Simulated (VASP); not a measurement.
# CaAlSiH (P3m1) in VASP: notebook

CaAlSiH is run at these levels: PBEsol; tasks: single point.

Program: VASP 6.6.1. These are calculated values, not measurements. Logs are shortened: lines on timing, memory, paths and dates and some standing lists are left out, and cuts for length are marked.

## 1. The cell of the first run

The structure is trigonal, space group P3m1 (No. 156). The conventional cell has a = 4.073 Å, b = 4.073 Å, c = 4.619 Å, α = 90.00°, β = 90.00°, γ = 120.00°. Within 3.2 Å of Ca (site symmetry 3m) lie 3 H at 2.38 Å and 3 Si at 3.09 Å and 3 Al at 3.16 Å. Al (site symmetry 3m) has 1 H at 1.72 Å within 2.3 Å. Si (site symmetry 3m) has 3 Al at 2.40 Å and 6 Ca at 3.09 to 3.52 Å and 6 H at 3.24 to 3.35 Å within 3.6 Å. H (site symmetry 3m) has 1 Al at 1.72 Å and 3 Ca at 2.38 Å within 2.4 Å.

## 2. Single point, PBEsol

Contents of INCAR:

```
ALGO = Normal ; EDIFF = 1E-6
ENCUT = 500 ; GGA = PS
GGA_COMPAT = F ; ISIF = 2
ISMEAR = 0 ; LASPH = T
LCHARG = T ; LELF = T
LREAL = F ; LVHAR = T
LWAVE = F ; NBANDS = 17
NELM = 120 ; PREC = Accurate
SIGMA = 0.01
```

Contents of KPOINTS:

```
k-points
0
Gamma
  6 6 4
```

Contents of POSCAR:

```
CaAlSiH
1.0
    4.0730413462      0.0000000000      0.0000000000
   -2.0365206731      3.5273575369      0.0000000000
    0.0000000000      0.0000000000      4.6185796643
Ca Al Si H
1 1 1 1
Direct
    0.0000000000      0.0000000000      0.9999210000
    0.6666666667      0.3333333333      0.4571120000
    0.3333333333      0.6666666667      0.5658920000
    0.6666666667      0.3333333333      0.0837750000
```

Potentials or basis: VASP PAW PBE potentials, release 64 (Ca_sv, Al, Si, H).

On the command line:

```bash
$ cat potpaw_PBE.64/Ca_sv/POTCAR potpaw_PBE.64/Al/POTCAR potpaw_PBE.64/Si/POTCAR potpaw_PBE.64/H/POTCAR > POTCAR
$ mpirun -np 1 vasp_std > vasp.out
```

OUTCAR:

```text
EDIFF = 1E-6
   ENCUT = 500
   GGA = PS
   ISIF = 2
   ISMEAR = 0
   LASPH = T
   LREAL = F
   NELM = 120
   PREC = Accurate

 ion  position               nearest neighbor table
   1  0.000  0.000  1.000-   3 3.09   3 3.09   3 3.09   2 3.16   2 3.16   2 3.16
   2  0.667  0.333  0.457-   4 1.72   3 2.40   3 2.40   3 2.40   1 3.16   1 3.16   1 3.16
   3  0.333  0.667  0.566-   2 2.40   2 2.40   2 2.40   1 3.09   1 3.09   1 3.09
   4  0.667  0.333  0.084-   2 1.72

  LATTYP: Found a hexagonal cell.
 ALAT       =     4.0730413462
 C/A-ratio  =     1.1339388117

  Lattice vectors:

 A1 = (   4.0730413462,   0.0000000000,   0.0000000000)
 A2 = (  -2.0365206731,   3.5273575369,   0.0000000000)
 A3 = (   0.0000000000,   0.0000000000,   4.6185796643)

Analysis of symmetry for initial positions (statically):
=====================================================================
 Subroutine PRICEL returns:
 Original cell was already a primitive cell.

 Routine SETGRP: Setting up the symmetry group for a
 hexagonal supercell.

 Subroutine GETGRP returns: Found  6 space group operations
 (whereof  6 operations were pure point group operations)
 out of a pool of 24 trial point group operations.

The static configuration has the point symmetry C_3v.

Analysis of symmetry for dynamics (positions and initial velocities):
=====================================================================
 Subroutine PRICEL returns:
 Original cell was already a primitive cell.

 Routine SETGRP: Setting up the symmetry group for a
 hexagonal supercell.

 Subroutine GETGRP returns: Found  6 space group operations
 (whereof  6 operations were pure point group operations)
 out of a pool of 24 trial point group operations.

The dynamic configuration has the point symmetry C_3v.

 Subroutine INISYM returns: Found  6 space group operations
 (whereof  6 operations are pure point group operations),
 and found     1 'primitive' translations

----------------------------------------------------------------------------------------

                                     Primitive cell

  volume of cell :      66.3555

  direct lattice vectors                    reciprocal lattice vectors
     4.073041346  0.000000000  0.000000000     0.245516781  0.141749169  0.000000000
    -2.036520673  3.527357537  0.000000000     0.000000000  0.283498338  0.000000000
     0.000000000  0.000000000  4.618579664     0.000000000  0.000000000  0.216516781

  length of vectors
     4.073041346  4.073041572  4.618579664     0.283498354  0.283498338  0.216516781

  position of ions in fractional coordinates (direct lattice)
     0.000000000  0.000000000  0.999921000
     0.666666667  0.333333333  0.457112000
     0.333333333  0.666666667  0.565892000
     0.666666667  0.333333333  0.083775000

  ion indices of the primitive-cell ions
   primitive index   ion index
                 1           1
                 2           2
                 3           3
                 4           4

----------------------------------------------------------------------------------------

 KPOINTS: k-points

Automatic generation of k-mesh.
 Grid dimensions read from file:
 generate k-points for:    6    6    4

 Generating k-lattice:

  Cartesian coordinates                     Fractional coordinates (reciprocal lattice)
     0.040919463  0.023624862  0.000000000     0.166666667  0.000000000  0.000000000
     0.000000000  0.047249723  0.000000000     0.000000000  0.166666667  0.000000000
     0.000000000  0.000000000  0.054129195     0.000000000  0.000000000  0.250000000

  Length of vectors
     0.047249726  0.047249723  0.054129195

  Shift w.r.t. Gamma in fractional coordinates (k-lattice)
     0.000000000  0.000000000  0.000000000

 Subroutine IBZKPT returns following result:
 ===========================================

 Found     24 irreducible k-points:

 Following reciprocal coordinates:
            Coordinates               Weight
  0.000000  0.000000  0.000000      1.000000
  0.166667 -0.000000  0.000000      6.000000
  0.333333 -0.000000  0.000000      6.000000
  0.500000  0.000000  0.000000      3.000000
  0.166667  0.166667  0.000000      6.000000
  0.333333  0.166667  0.000000     12.000000
[... 16 lines left out ...]
  0.333333  0.166667  0.500000     12.000000
  0.333333  0.333333  0.500000      2.000000
   k-points           NKPTS =     24   k-points in BZ     NKDIM =     24   number of bands    NBANDS=     17
   number of dos      NEDOS =    301   number of ions     NIONS =      4
   total plane-waves  NPLWV =  32400
   dimension x,y,z NGX =    30 NGY =   30 NGZ =   36
   dimension x,y,z NGXF=    60 NGYF=   60 NGZF=   72
   ions per type =               1   1   1   1
   NGX,Y,Z   is equivalent  to a cutoff of  12.24, 12.24, 12.96 a.u.
   NGXF,Y,Z  is equivalent  to a cutoff of  24.49, 24.49, 25.92 a.u.
 SYSTEM =  unknown system
   PREC   = accura    normal or accurate (medium, high low for compatibility)
   ISTART =      0    job   : 0-new  1-cont  2-samecut
   ICHARG =      2    charge: 1-file 2-atom 10-const
   ISPIN  =      1    spin polarized calculation?
   LNONCOLLINEAR =      F non collinear calculations
   LSORBIT =      F    spin-orbit coupling
   LASPH  =      T    aspherical Exc in radial PAW
   ENCUT  =  500.0 eV  36.75 Ry    6.06 a.u.   7.43  7.43  8.42*2*pi/ulx,y,z
   NELM   =    120;   NELMIN=  2; NELMDL= -5     # of ELM steps
   EDIFF  = 0.1E-05   stopping-criterion for ELM
   LREAL  =      F    real-space projection
[... 7 lines left out ...]
   TEBEG  =    0.0;   TEEND  =   0.0 temperature during run
   PSTRESS=    0.0 pullay stress
   NELECT =      18.0000    total number of electrons
   NUPDOWN=      -1.0000    fix difference up-down
   EMIN   =  10.00;   EMAX   =-10.00  energy-range for DOS
   EFERMI =   0.00;   METHOD = LEGACY
   ISMEAR =     0;   SIGMA  =   0.01  broadening in eV -4-tet -1-fermi 0-gaus
   EFERMI_NEDOS =   21; number of points for ismear=-14 and -15
   IALGO  =     38    algorithm
   IMIX   =      4    mixing-type and parameters
     AMIX     =   0.40;   BMIX     =  1.00
     AMIX_MAG =   1.60;   BMIX_MAG =  1.00
  volume/ion in A,a.u.               =      16.59       111.95
  Fermi-wavevector in a.u.,A,eV,Ry     =   1.059758  2.002652 15.280530  1.123087
  Thomas-Fermi vector in A             =   2.195115
   LORBIT       =      0    0 simple, 1 ext, 2 COOP (PROOUT), +10 PAW based schemes
   GGA     = PS    functional components
   LHFCALC =     F    Hartree Fock is set to
   AEXX    =    0.0000 exact exchange contribution
   IVDW    =     0    specifies the selected vdW correction
   LEPSILON=     F    determine dielectric tensor
   LRPA    =     F    only Hartree local field effects (RPA)
 non-spin polarized calculation
 Gauss-broadening in eV      SIGMA  =   0.01
  energy-cutoff  :      500.00
  volume of cell :       66.36
 maximum number of plane-waves:      1705
 NGX is ok and might be reduce to    30
   NGX = 15   NGY = 15   NGZ = 17

 number of electron      17.9999999 magnetization

 Free energy of the ion-electron system (eV)
  ---------------------------------------------------
  ext. energy  EPLUGINS =         0.00000000
  ---------------------------------------------------
  free energy    TOTEN  =       -16.90268245 eV

  energy without entropy =      -16.90268245  energy(sigma->0) =      -16.90268245

 E-fermi :   5.4161     XC(G=0):  -9.7129

 val. band max:        5.2815266675   @ k =   0.0000   0.0000   0.5000
 cond. band min:       5.5466881429   @ k =   0.5000   0.0000   0.0000
 fundamental gap:      0.2651614754
 Fermi energy:         5.4161197031

 k-point     1 :       0.0000    0.0000    0.0000
  band No.  band energies     occupation
      1     -35.5722      2.00000
      2     -16.7442      2.00000
      3     -16.6340      2.00000
      4     -16.6340      2.00000
      5      -4.9643      2.00000
      6       0.6350      2.00000
[... 9 lines left out ...]
     16       9.2967      0.00000
     17       9.5252      0.00000

 k-point     2 :       0.1667   -0.0000    0.0000
  band No.  band energies     occupation
      1     -35.5705      2.00000
      2     -16.7403      2.00000
      3     -16.6602      2.00000
      4     -16.6394      2.00000
      5      -4.6497      2.00000
      6       0.4673      2.00000
[... 9 lines left out ...]
     16       9.9940      0.00000
     17      10.2646      0.00000

 k-point     3 :       0.3333   -0.0000    0.0000
  band No.  band energies     occupation
      1     -35.5672      2.00000
      2     -16.7326      2.00000
      3     -16.7117      2.00000
      4     -16.6503      2.00000
      5      -3.7638      2.00000
      6      -0.5109      2.00000
[... 9 lines left out ...]
     16      11.1738      0.00000
     17      11.6969      0.00000

 k-point     4 :       0.5000    0.0000    0.0000
  band No.  band energies     occupation
      1     -35.5655      2.00000
      2     -16.7376      2.00000
      3     -16.7282      2.00000
      4     -16.6557      2.00000
      5      -2.8161      2.00000
      6      -1.6639      2.00000
[... 9 lines left out ...]
     16      11.6766      0.00000
     17      12.6919      0.00000

 k-point     5 :       0.1667    0.1667    0.0000
  band No.  band energies     occupation
      1     -35.5680      2.00000
      2     -16.7345      2.00000
      3     -16.6941      2.00000
      4     -16.6526      2.00000
      5      -4.0475      2.00000
      6      -0.0749      2.00000
[... 9 lines left out ...]
     16      10.2418      0.00000
     17      11.2221      0.00000

 k-point     6 :       0.3333    0.1667    0.0000
  band No.  band energies     occupation
      1     -35.5655      2.00000
      2     -16.7288      2.00000
      3     -16.7237      2.00000
      4     -16.6692      2.00000
      5      -2.9949      2.00000
      6      -1.2210      2.00000
[... 9 lines left out ...]
     16      11.1950      0.00000
     17      11.7357      0.00000

 k-point     7 :       0.3333    0.3333    0.0000
  band No.  band energies     occupation
      1     -35.5647      2.00000
      2     -16.7266      2.00000
      3     -16.7113      2.00000
      4     -16.6974      2.00000
      5      -2.2525      2.00000
      6      -1.7333      2.00000
[... 9 lines left out ...]
     16      10.8448      0.00000
     17      11.4524      0.00000

 k-point     8 :       0.0000    0.0000    0.2500
  band No.  band energies     occupation
      1     -35.5719      2.00000
      2     -16.7573      2.00000
      3     -16.6331      2.00000
      4     -16.6331      2.00000
      5      -4.6567      2.00000
      6      -0.5286      2.00000
[... 9 lines left out ...]
     16      10.4095      0.00000
     17      10.4095      0.00000
[... 203 lines left out ...]
      1     -35.5699      2.00000
      2     -16.7647      2.00000
      3     -16.6577      2.00000
      4     -16.6377      2.00000
      5      -3.9838      2.00000
      6      -1.2266      2.00000
[... 9 lines left out ...]
     16      10.9879      0.00000
     17      11.7813      0.00000

 k-point    20 :       0.3333   -0.0000    0.5000
  band No.  band energies     occupation
      1     -35.5666      2.00000
      2     -16.7537      2.00000
      3     -16.7076      2.00000
      4     -16.6484      2.00000
      5      -3.2832      2.00000
      6      -0.7143      2.00000
[... 9 lines left out ...]
     16      10.8113      0.00000
     17      10.9875      0.00000

 k-point    21 :       0.5000    0.0000    0.5000
  band No.  band energies     occupation
      1     -35.5649      2.00000
      2     -16.7483      2.00000
      3     -16.7321      2.00000
      4     -16.6537      2.00000
      5      -2.6421      2.00000
      6      -0.8705      2.00000
[... 9 lines left out ...]
     16      10.0756      0.00000
     17      11.2614      0.00000

 k-point    22 :       0.1667    0.1667    0.5000
  band No.  band energies     occupation
      1     -35.5674      2.00000
      2     -16.7564      2.00000
      3     -16.6905      2.00000
      4     -16.6505      2.00000
      5      -3.5013      2.00000
      6      -0.8281      2.00000
[... 9 lines left out ...]
     16      10.5516      0.00000
     17      11.0786      0.00000

 k-point    23 :       0.3333    0.1667    0.5000
  band No.  band energies     occupation
      1     -35.5649      2.00000
      2     -16.7482      2.00000
      3     -16.7195      2.00000
      4     -16.6667      2.00000
      5      -2.6874      2.00000
      6      -0.7554      2.00000
[... 9 lines left out ...]
     16      10.3457      0.00000
     17      11.3443      0.00000

 k-point    24 :       0.3333    0.3333    0.5000
  band No.  band energies     occupation
      1     -35.5641      2.00000
      2     -16.7454      2.00000
      3     -16.7076      2.00000
      4     -16.6937      2.00000
      5      -2.1612      2.00000
      6      -1.1064      2.00000
[... 9 lines left out ...]
     16      10.6355      0.00000
     17      10.7313      0.00000

------------------------ aborting loop because EDIFF is reached ----------------------------------------

  FORCE on cell =-STRESS in cart. coord.  units (eV):
  Direction    XX          YY          ZZ          XY          YZ          ZX
  --------------------------------------------------------------------------------------
  -------------------------------------------------------------------------------------
  Total        1.0245357      1.0245358      0.2311718      0.0000000      0.0000000      0.0000000
  in kB       24.7377921     24.7377958      5.5817288      0.0000000      0.0000000      0.0000000
  external PRESSURE =      18.3524389 kB  Pullay stress =       0.0000000 kB

 VOLUME and BASIS-vectors are now :
 -----------------------------------------------------------------------------
  energy-cutoff  :      500.00
  volume of cell :       66.36
      direct lattice vectors                 reciprocal lattice vectors
     4.073041346  0.000000000  0.000000000     0.245516781  0.141749169  0.000000000
    -2.036520673  3.527357537  0.000000000     0.000000000  0.283498338  0.000000000
     0.000000000  0.000000000  4.618579664     0.000000000  0.000000000  0.216516781

 POSITION                                       TOTAL-FORCE (eV/Angst)
 -----------------------------------------------------------------------------------
      0.00000      0.00000      4.61821         0.000000      0.000000      0.035142
      2.03652      1.17579      2.11121         0.000000      0.000000      0.136753
     -0.00000      2.35157      2.61362        -0.000000     -0.000000      0.054500
      2.03652      1.17579      0.38692         0.000000      0.000000     -0.226394
 -----------------------------------------------------------------------------------
    total drift:                               -0.000000      0.000001      0.000328

  FREE ENERGIE OF THE ION-ELECTRON SYSTEM (eV)
  ---------------------------------------------------
  free  energy   TOTEN  =       -16.9026824453 eV

  energy  without entropy=      -16.9026824453  energy(sigma->0) =      -16.90268245
```

It took 23 s on 1 thread of AMD EPYC 7R43 (Zen 3), shared host; peak memory 0.16 GiB.

Results:

```
Free energy            : -16.9027 eV
Pressure               : 1.8 GPa
Largest force          : 0.226 eV/Å
Band gap on the k mesh : 0.27 eV (least direct gap 1.28 eV)
```

Forces on the atoms (eV/Å):
```
Ca   0.000  0.000  0.035
Al   0.000  0.000  0.137
Si   0.000  0.000  0.054
H    0.000  0.000 -0.226
```

Stress tensor (GPa, compression positive):
```
2.47 0.00 0.00
0.00 2.47 0.00
0.00 0.00 0.56
```

Caveat: the PAW data sets were made with another functional, which shifts forces and pressure a little. A k mesh can miss the band edges.

(Part 1 of 4 ends here.)
